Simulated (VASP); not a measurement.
# CdCO3 (R-3c) in VASP: a series of runs

CdCO3 is run at these levels: r2SCAN; tasks: relaxation of shape and atoms at fixed volume, single point.

Program: VASP 6.6.1. These are calculated values, not measurements. Logs are shortened: lines on timing, memory, paths and dates and some standing lists are left out, and cuts for length are marked.

### Step 1. The cell of the first run

The structure is trigonal, space group R-3c (No. 167). Conventional cell: a = 4.992 Å, b = 4.992 Å, c = 16.459 Å, α = 90.00°, β = 90.00°, γ = 120.00°. Cd (site symmetry -3) has 6 O at 2.32 Å and 6 C at 3.19 Å within 3.2 Å. C (site symmetry 32) has 3 O at 1.30 Å within 1.7 Å. O (site symmetry 2) has 1 C at 1.30 Å within 1.7 Å.

### Step 2. Relaxation of shape and atoms at fixed volume, r2SCAN (11.84 Å³/atom)

POSCAR reads:

```
CdCO3
1.0
    2.4962179580      1.4411921100      5.4862056105
   -2.4962179580      1.4411921100      5.4862056105
    0.0000000000     -2.8823842200      5.4862056105
Cd C O
2 2 6
Direct
    0.0000000000      0.0000000000      0.0000000000
    0.5000000000      0.5000000000      0.5000000000
    0.2500000000      0.2500000000      0.2500000000
    0.7500000000      0.7500000000      0.7500000000
    0.5101520639      0.9898479361      0.2500000000
    0.2500000000      0.5101520639      0.9898479361
    0.9898479361      0.2500000000      0.5101520639
    0.4898479361      0.0101520639      0.7500000000
    0.7500000000      0.4898479361      0.0101520639
    0.0101520639      0.7500000000      0.4898479361
```

INCAR.step1 reads:

```
SYSTEM = CdCO3
ALGO = Normal
EDIFF = 1E-5
EDIFFG = -0.005
ENCUT = 660
GGA = PE
GGA_COMPAT = .False.
IBRION = 2
ISIF = 3
ISMEAR = 0
KPAR = 4
LASPH = .True.
LCHARG = .False.
LREAL = .False.
LWAVE = .True.
NELM = 120
NELMIN = 4
NSW = 100
PREC = Accurate
SIGMA = 0.02
```

INCAR.step2 reads:

```
SYSTEM = CdCO3
ALGO = Normal
EDIFF = 1E-7
EDIFFG = -0.01
ENCUT = 660
GGA_COMPAT = .False.
IBRION = 2
ISIF = 4
ISMEAR = 0
ISTART = 1
KPAR = 4
LASPH = .True.
LCHARG = .False.
LMIXTAU = .True.
LREAL = .False.
LWAVE = .False.
METAGGA = R2SCAN
NELM = 120
NELMIN = 4
NSW = 50
PREC = Accurate
SIGMA = 0.02
```

KPOINTS reads:

```
k-points
0
Gamma
  6 6 6
  0 0 0
```

Potentials or basis: VASP PAW PBE potentials, release 64 (Cd, C, O).

Started as:

```
> cat potpaw_PBE.64/Cd/POTCAR potpaw_PBE.64/C/POTCAR potpaw_PBE.64/O/POTCAR > POTCAR
> cp INCAR.step1 INCAR
> mpirun -np 4 vasp_std > vasp.out
> cp INCAR.step2 INCAR
> mpirun -np 4 vasp_std > vasp.out
```

OUTCAR:

```text
SYSTEM = CdCO3
   EDIFF = 1E-7
   EDIFFG = -0.01
   ENCUT = 660
   IBRION = 2
   ISIF = 4
   ISMEAR = 0
   ISTART = 1
   LASPH = .True.
   LREAL = .False.
   METAGGA = R2SCAN
   NELM = 120
   NELMIN = 4
   NSW = 50
   PREC = Accurate

 ion  position               nearest neighbor table
   1  0.000  0.000  0.000-   7 2.32  10 2.32   8 2.32   5 2.32   9 2.32   6 2.32
   2  0.500  0.500  0.500-   6 2.32   9 2.32   8 2.32   5 2.32   7 2.32  10 2.32
   3  0.250  0.250  0.250-   6 1.30   7 1.30   5 1.30
   4  0.750  0.750  0.750-   9 1.30  10 1.30   8 1.30
   5  0.510  0.990  0.250-   3 1.30   2 2.32   1 2.32
   6  0.250  0.510  0.990-   3 1.30   2 2.32   1 2.32
   7  0.990  0.250  0.510-   3 1.30   1 2.32   2 2.32
   8  0.490  0.010  0.750-   4 1.30   2 2.32   1 2.32
   9  0.750  0.490  0.010-   4 1.30   2 2.32   1 2.32
  10  0.010  0.750  0.490-   4 1.30   1 2.32   2 2.32

  LATTYP: Found a trigonal (rhomboedric) cell.
 ALAT       =     6.1973051234
 COS(alpha) =     0.6755190208

  Lattice vectors:

 A1 = (   2.4962179580,   1.4411921100,   5.4862056105)
 A2 = (  -2.4962179580,   1.4411921100,   5.4862056105)
 A3 = (   0.0000000000,  -2.8823842200,   5.4862056105)

Analysis of symmetry for initial positions (statically):
=====================================================================
 Subroutine PRICEL returns:
 Original cell was already a primitive cell.

 Routine SETGRP: Setting up the symmetry group for a
 trigonal (rhombohedral) supercell.

 Subroutine GETGRP returns: Found 12 space group operations
 (whereof  6 operations were pure point group operations)
 out of a pool of 12 trial point group operations.

The static configuration has the point symmetry S_6 .
 The point group associated with its full space group is D_3d.

Analysis of symmetry for dynamics (positions and initial velocities):
=====================================================================
 Subroutine PRICEL returns:
 Original cell was already a primitive cell.

 Routine SETGRP: Setting up the symmetry group for a
 trigonal (rhombohedral) supercell.

 Subroutine GETGRP returns: Found 12 space group operations
 (whereof  6 operations were pure point group operations)
 out of a pool of 12 trial point group operations.

The dynamic configuration has the point symmetry S_6 .
 The point group associated with its full space group is D_3d.

 Subroutine INISYM returns: Found 12 space group operations
 (whereof  6 operations are pure point group operations),
 and found     1 'primitive' translations

----------------------------------------------------------------------------------------

                                     Primitive cell

  volume of cell :     118.4207

  direct lattice vectors                    reciprocal lattice vectors
     2.496217958  1.441192110  5.486205610     0.200303022  0.115645004  0.060758447
    -2.496217958  1.441192110  5.486205610    -0.200303022  0.115645004  0.060758447
     0.000000000 -2.882384220  5.486205610     0.000000000 -0.231290007  0.060758447

  length of vectors
     6.197305123  6.197305123  6.197305123     0.239137317  0.239137317  0.239137317

  position of ions in fractional coordinates (direct lattice)
     0.000000000  0.000000000  0.000000000
     0.500000000  0.500000000  0.500000000
     0.250000000  0.250000000  0.250000000
     0.750000000  0.750000000  0.750000000
     0.510152064  0.989847936  0.250000000
     0.250000000  0.510152064  0.989847936
     0.989847936  0.250000000  0.510152064
     0.489847936  0.010152064  0.750000000
     0.750000000  0.489847936  0.010152064
     0.010152064  0.750000000  0.489847936

  ion indices of the primitive-cell ions
   primitive index   ion index
                 1           1
                 2           2
                 3           3
                 4           4
                 5           5
                 6           6
                 7           7
                 8           8
                 9           9
                10          10

----------------------------------------------------------------------------------------

 KPOINTS: k-points

Automatic generation of k-mesh.
 Grid dimensions read from file:
 generate k-points for:    6    6    6

 Generating k-lattice:

  Cartesian coordinates                     Fractional coordinates (reciprocal lattice)
     0.033383837  0.019274167  0.010126408     0.166666667 -0.000000000 -0.000000000
    -0.033383837  0.019274167  0.010126408    -0.000000000  0.166666667 -0.000000000
     0.000000000 -0.038548335  0.010126408    -0.000000000 -0.000000000  0.166666667

  Length of vectors
     0.039856219  0.039856219  0.039856219

  Shift w.r.t. Gamma in fractional coordinates (k-lattice)
     0.000000000  0.000000000  0.000000000

 Subroutine IBZKPT returns following result:
 ===========================================

 Found     32 irreducible k-points:

 Following reciprocal coordinates:
            Coordinates               Weight
  0.000000  0.000000  0.000000      1.000000
  0.166667 -0.000000 -0.000000      6.000000
  0.333333 -0.000000 -0.000000      6.000000
  0.500000  0.000000 -0.000000      3.000000
  0.166667  0.166667 -0.000000      6.000000
  0.333333  0.166667 -0.000000     12.000000
[... 16 lines left out ...]
  0.500000  0.500000  0.166667      6.000000
 -0.333333  0.500000  0.166667     12.000000
 [... further k-points ...]
   k-points           NKPTS =     32   k-points in BZ     NKDIM =     32   number of bands    NBANDS=     40
   number of dos      NEDOS =    301   number of ions     NIONS =     10
   total plane-waves  NPLWV = 157464
   dimension x,y,z NGX =    54 NGY =   54 NGZ =   54
   dimension x,y,z NGXF=   108 NGYF=  108 NGZF=  108
   ions per type =               2   2   6
   NGX,Y,Z   is equivalent  to a cutoff of  14.49, 14.49, 14.49 a.u.
   NGXF,Y,Z  is equivalent  to a cutoff of  28.97, 28.97, 28.97 a.u.
 SYSTEM =  CdCO3
   PREC   = accura    normal or accurate (medium, high low for compatibility)
   ISTART =      1    job   : 0-new  1-cont  2-samecut
   ICHARG =      0    charge: 1-file 2-atom 10-const
   ISPIN  =      1    spin polarized calculation?
   LNONCOLLINEAR =      F non collinear calculations
   LSORBIT =      F    spin-orbit coupling
   LASPH  =      T    aspherical Exc in radial PAW
   ENCUT  =  660.0 eV  48.51 Ry    6.96 a.u.  12.98 12.98 12.98*2*pi/ulx,y,z
   NELM   =    120;   NELMIN=  4; NELMDL=  0     # of ELM steps
   EDIFF  = 0.1E-06   stopping-criterion for ELM
   LREAL  =      F    real-space projection
   EDIFFG = -.1E-01   stopping-criterion for IOM
   NSW    =     50    number of steps for IOM
   IBRION =      2    ionic relax: 0-MD 1-quasi-New 2-CG
   NFREE  =      1    steps in history (QN), initial steepest desc. (CG)
   ISIF   =      4    stress and relaxation
   ISYM   =      2    0-nonsym 1-usesym 2-fastsym
   POTIM  = 0.5000    time-step for ionic-motion
   TEBEG  =    0.0;   TEEND  =   0.0 temperature during run
   PSTRESS=    0.0 pullay stress
   NELECT =      68.0000    total number of electrons
   NUPDOWN=      -1.0000    fix difference up-down
   EMIN   =  10.00;   EMAX   =-10.00  energy-range for DOS
   EFERMI =   0.00;   METHOD = LEGACY
   ISMEAR =     0;   SIGMA  =   0.02  broadening in eV -4-tet -1-fermi 0-gaus
   EFERMI_NEDOS =   21; number of points for ismear=-14 and -15
   IALGO  =     38    algorithm
   IMIX   =      4    mixing-type and parameters
     AMIX     =   0.40;   BMIX     =  1.00
     AMIX_MAG =   1.60;   BMIX_MAG =  1.00
  volume/ion in A,a.u.               =      11.84        79.91
  Fermi-wavevector in a.u.,A,eV,Ry     =   1.360719  2.571387 25.191965  1.851557
  Thomas-Fermi vector in A             =   2.487357
   LORBIT       =      0    0 simple, 1 ext, 2 COOP (PROOUT), +10 PAW based schemes
   METAGGA = R2SCAN    functional components
   LHFCALC =     F    Hartree Fock is set to
   AEXX    =    0.0000 exact exchange contribution
   IVDW    =     0    specifies the selected vdW correction
   LEPSILON=     F    determine dielectric tensor
   LRPA    =     F    only Hartree local field effects (RPA)
 conjugate gradient relaxation of ions
 non-spin polarized calculation
 Gauss-broadening in eV      SIGMA  =   0.02
  energy-cutoff  :      660.00
  volume of cell :      118.42
 maximum number of plane-waves:      4595
 NGX is ok and might be reduce to    54
   NGX = 25   NGY = 25   NGZ = 25

--------------------------------------- Ionic step        1  -------------------------------------------

 number of electron      68.0000006 magnetization

 Free energy of the ion-electron system (eV)
  ---------------------------------------------------
  ext. energy  EPLUGINS =         0.00000000
  ---------------------------------------------------
  free energy    TOTEN  =      -110.73060651 eV

  energy without entropy =     -110.73060651  energy(sigma->0) =     -110.73060651

------------------------ aborting loop because EDIFF is reached ----------------------------------------

  FORCE on cell =-STRESS in cart. coord.  units (eV):
  Direction    XX          YY          ZZ          XY          YZ          ZX
  --------------------------------------------------------------------------------------
  -------------------------------------------------------------------------------------
  Total       -3.3141230     -3.3141230     -1.4976923      0.0000000      0.0000000      0.0000000
  in kB      -44.8385438    -44.8385438    -20.2630811      0.0000000      0.0000000      0.0000000
  external PRESSURE =     -36.6467229 kB  Pullay stress =       0.0000000 kB
[... 293 lines left out ...]
  energy  without entropy=     -110.7380447985  energy(sigma->0) =     -110.73804480

--------------------------------------- Ionic step        8  -------------------------------------------

 number of electron      68.0000002 magnetization

 Free energy of the ion-electron system (eV)
  ---------------------------------------------------
  ext. energy  EPLUGINS =         0.00000000
  ---------------------------------------------------
  free energy    TOTEN  =      -110.73837010 eV

  energy without entropy =     -110.73837010  energy(sigma->0) =     -110.73837010

 E-fermi :   0.6776     XC(G=0): -10.8797

 val. band max:        0.5712219609   @ k =   0.5000   0.5000  -0.0000
 cond. band min:       3.8620131157   @ k =   0.0000   0.0000   0.0000
 fundamental gap:      3.2907911548
 Fermi energy:         0.6776042822

 k-point     1 :       0.0000    0.0000    0.0000
  band No.  band energies     occupation
      1     -22.7410      2.00000
      2     -22.4981      2.00000
      3     -19.4092      2.00000
      4     -19.4092      2.00000
      5     -19.2802      2.00000
      6     -19.2802      2.00000
[... 1021 lines left out ...]
     39       8.1461      0.00000
     40       9.1121      0.00000

 [... further k-points ...]

------------------------ aborting loop because EDIFF is reached ----------------------------------------

  FORCE on cell =-STRESS in cart. coord.  units (eV):
  Direction    XX          YY          ZZ          XY          YZ          ZX
  --------------------------------------------------------------------------------------
  -------------------------------------------------------------------------------------
  Total       -1.7731217     -1.7731217     -1.8079901      0.0000000     -0.0000000     -0.0000000
  in kB      -23.9895129    -23.9895129    -24.4612650      0.0000000     -0.0000000     -0.0000000
  external PRESSURE =     -24.1467636 kB  Pullay stress =       0.0000000 kB
[... 25 lines left out ...]
  FREE ENERGIE OF THE ION-ELECTRON SYSTEM (eV)
  ---------------------------------------------------
  free  energy   TOTEN  =      -110.7383700972 eV

  energy  without entropy=     -110.7383700972  energy(sigma->0) =     -110.73837010

 reached required accuracy - stopping structural energy minimisation
```

Wall time 77 min (4 MPI ranks of AMD EPYC 7R43 (Zen 3), shared host); peak memory 0.54 GiB.

What came out:

```
Free energy                  : -110.7384 eV
Energy gained by relaxing    : 0.8 meV/atom
Ionic steps                  : 8
Pressure after relaxing      : -2.4 GPa
Largest force after relaxing : 0.009 eV/Å
Band gap on the k mesh       : 3.29 eV (least direct gap 4.26 eV)
```

Forces in eV/Å, atoms in the order of the input:
```
Cd   0.000  0.000  0.000
Cd   0.000  0.000  0.000
C    0.000  0.000  0.000
C    0.000  0.000  0.000
O    0.009  0.000  0.000
O   -0.005  0.008  0.000
O   -0.005 -0.008  0.000
O   -0.009  0.000  0.000
O    0.005 -0.008  0.000
O    0.005  0.008  0.000
```

Step by step:
| step | energy change (eV) | largest force (eV/Å) | pressure (GPa) | volume (Å³) |
| --- | --- | --- | --- | --- |
| 1 | 0.0000 | 0.3794 | -3.66 | 118.42 |
| 2 | 0.0482 | 1.1717 | 0.71 | 118.42 |
| 3 | -0.0070 | 0.0128 | -2.56 | 118.42 |
| 4 | -0.0070 | 0.0204 | -2.53 | 118.42 |
| 5 | -0.0072 | 0.0188 | -2.51 | 118.42 |
| 6 | -0.0077 | 0.0128 | -2.45 | 118.42 |
| 7 | -0.0074 | 0.0008 | -2.34 | 118.42 |
| 8 | -0.0078 | 0.0091 | -2.41 | 118.42 |

Final structure:
```xyz
10
Lattice="2.4885 1.4367 5.5203 -2.4885 1.4367 5.5203 0.0000 -2.8735 5.5203" Properties=species:S:1:pos:R:3 pbc="T T T"
Cd    0.0000    0.0000    0.0000
Cd    0.0000    0.0000    8.2804
C     0.0000    0.0000    4.1402
C     0.0000    0.0000   12.4207
O    -1.1957    1.4367    9.6605
O    -0.6464   -1.7539    9.6605
O     1.8421    0.3171    9.6605
O     1.1957   -1.4367    6.9004
O     0.6464    1.7539    6.9004
O    -1.8421   -0.3171    6.9004
```

Caveat: the PAW data sets were made with another functional, which shifts forces and pressure a little.

[end of part 1 of 2]
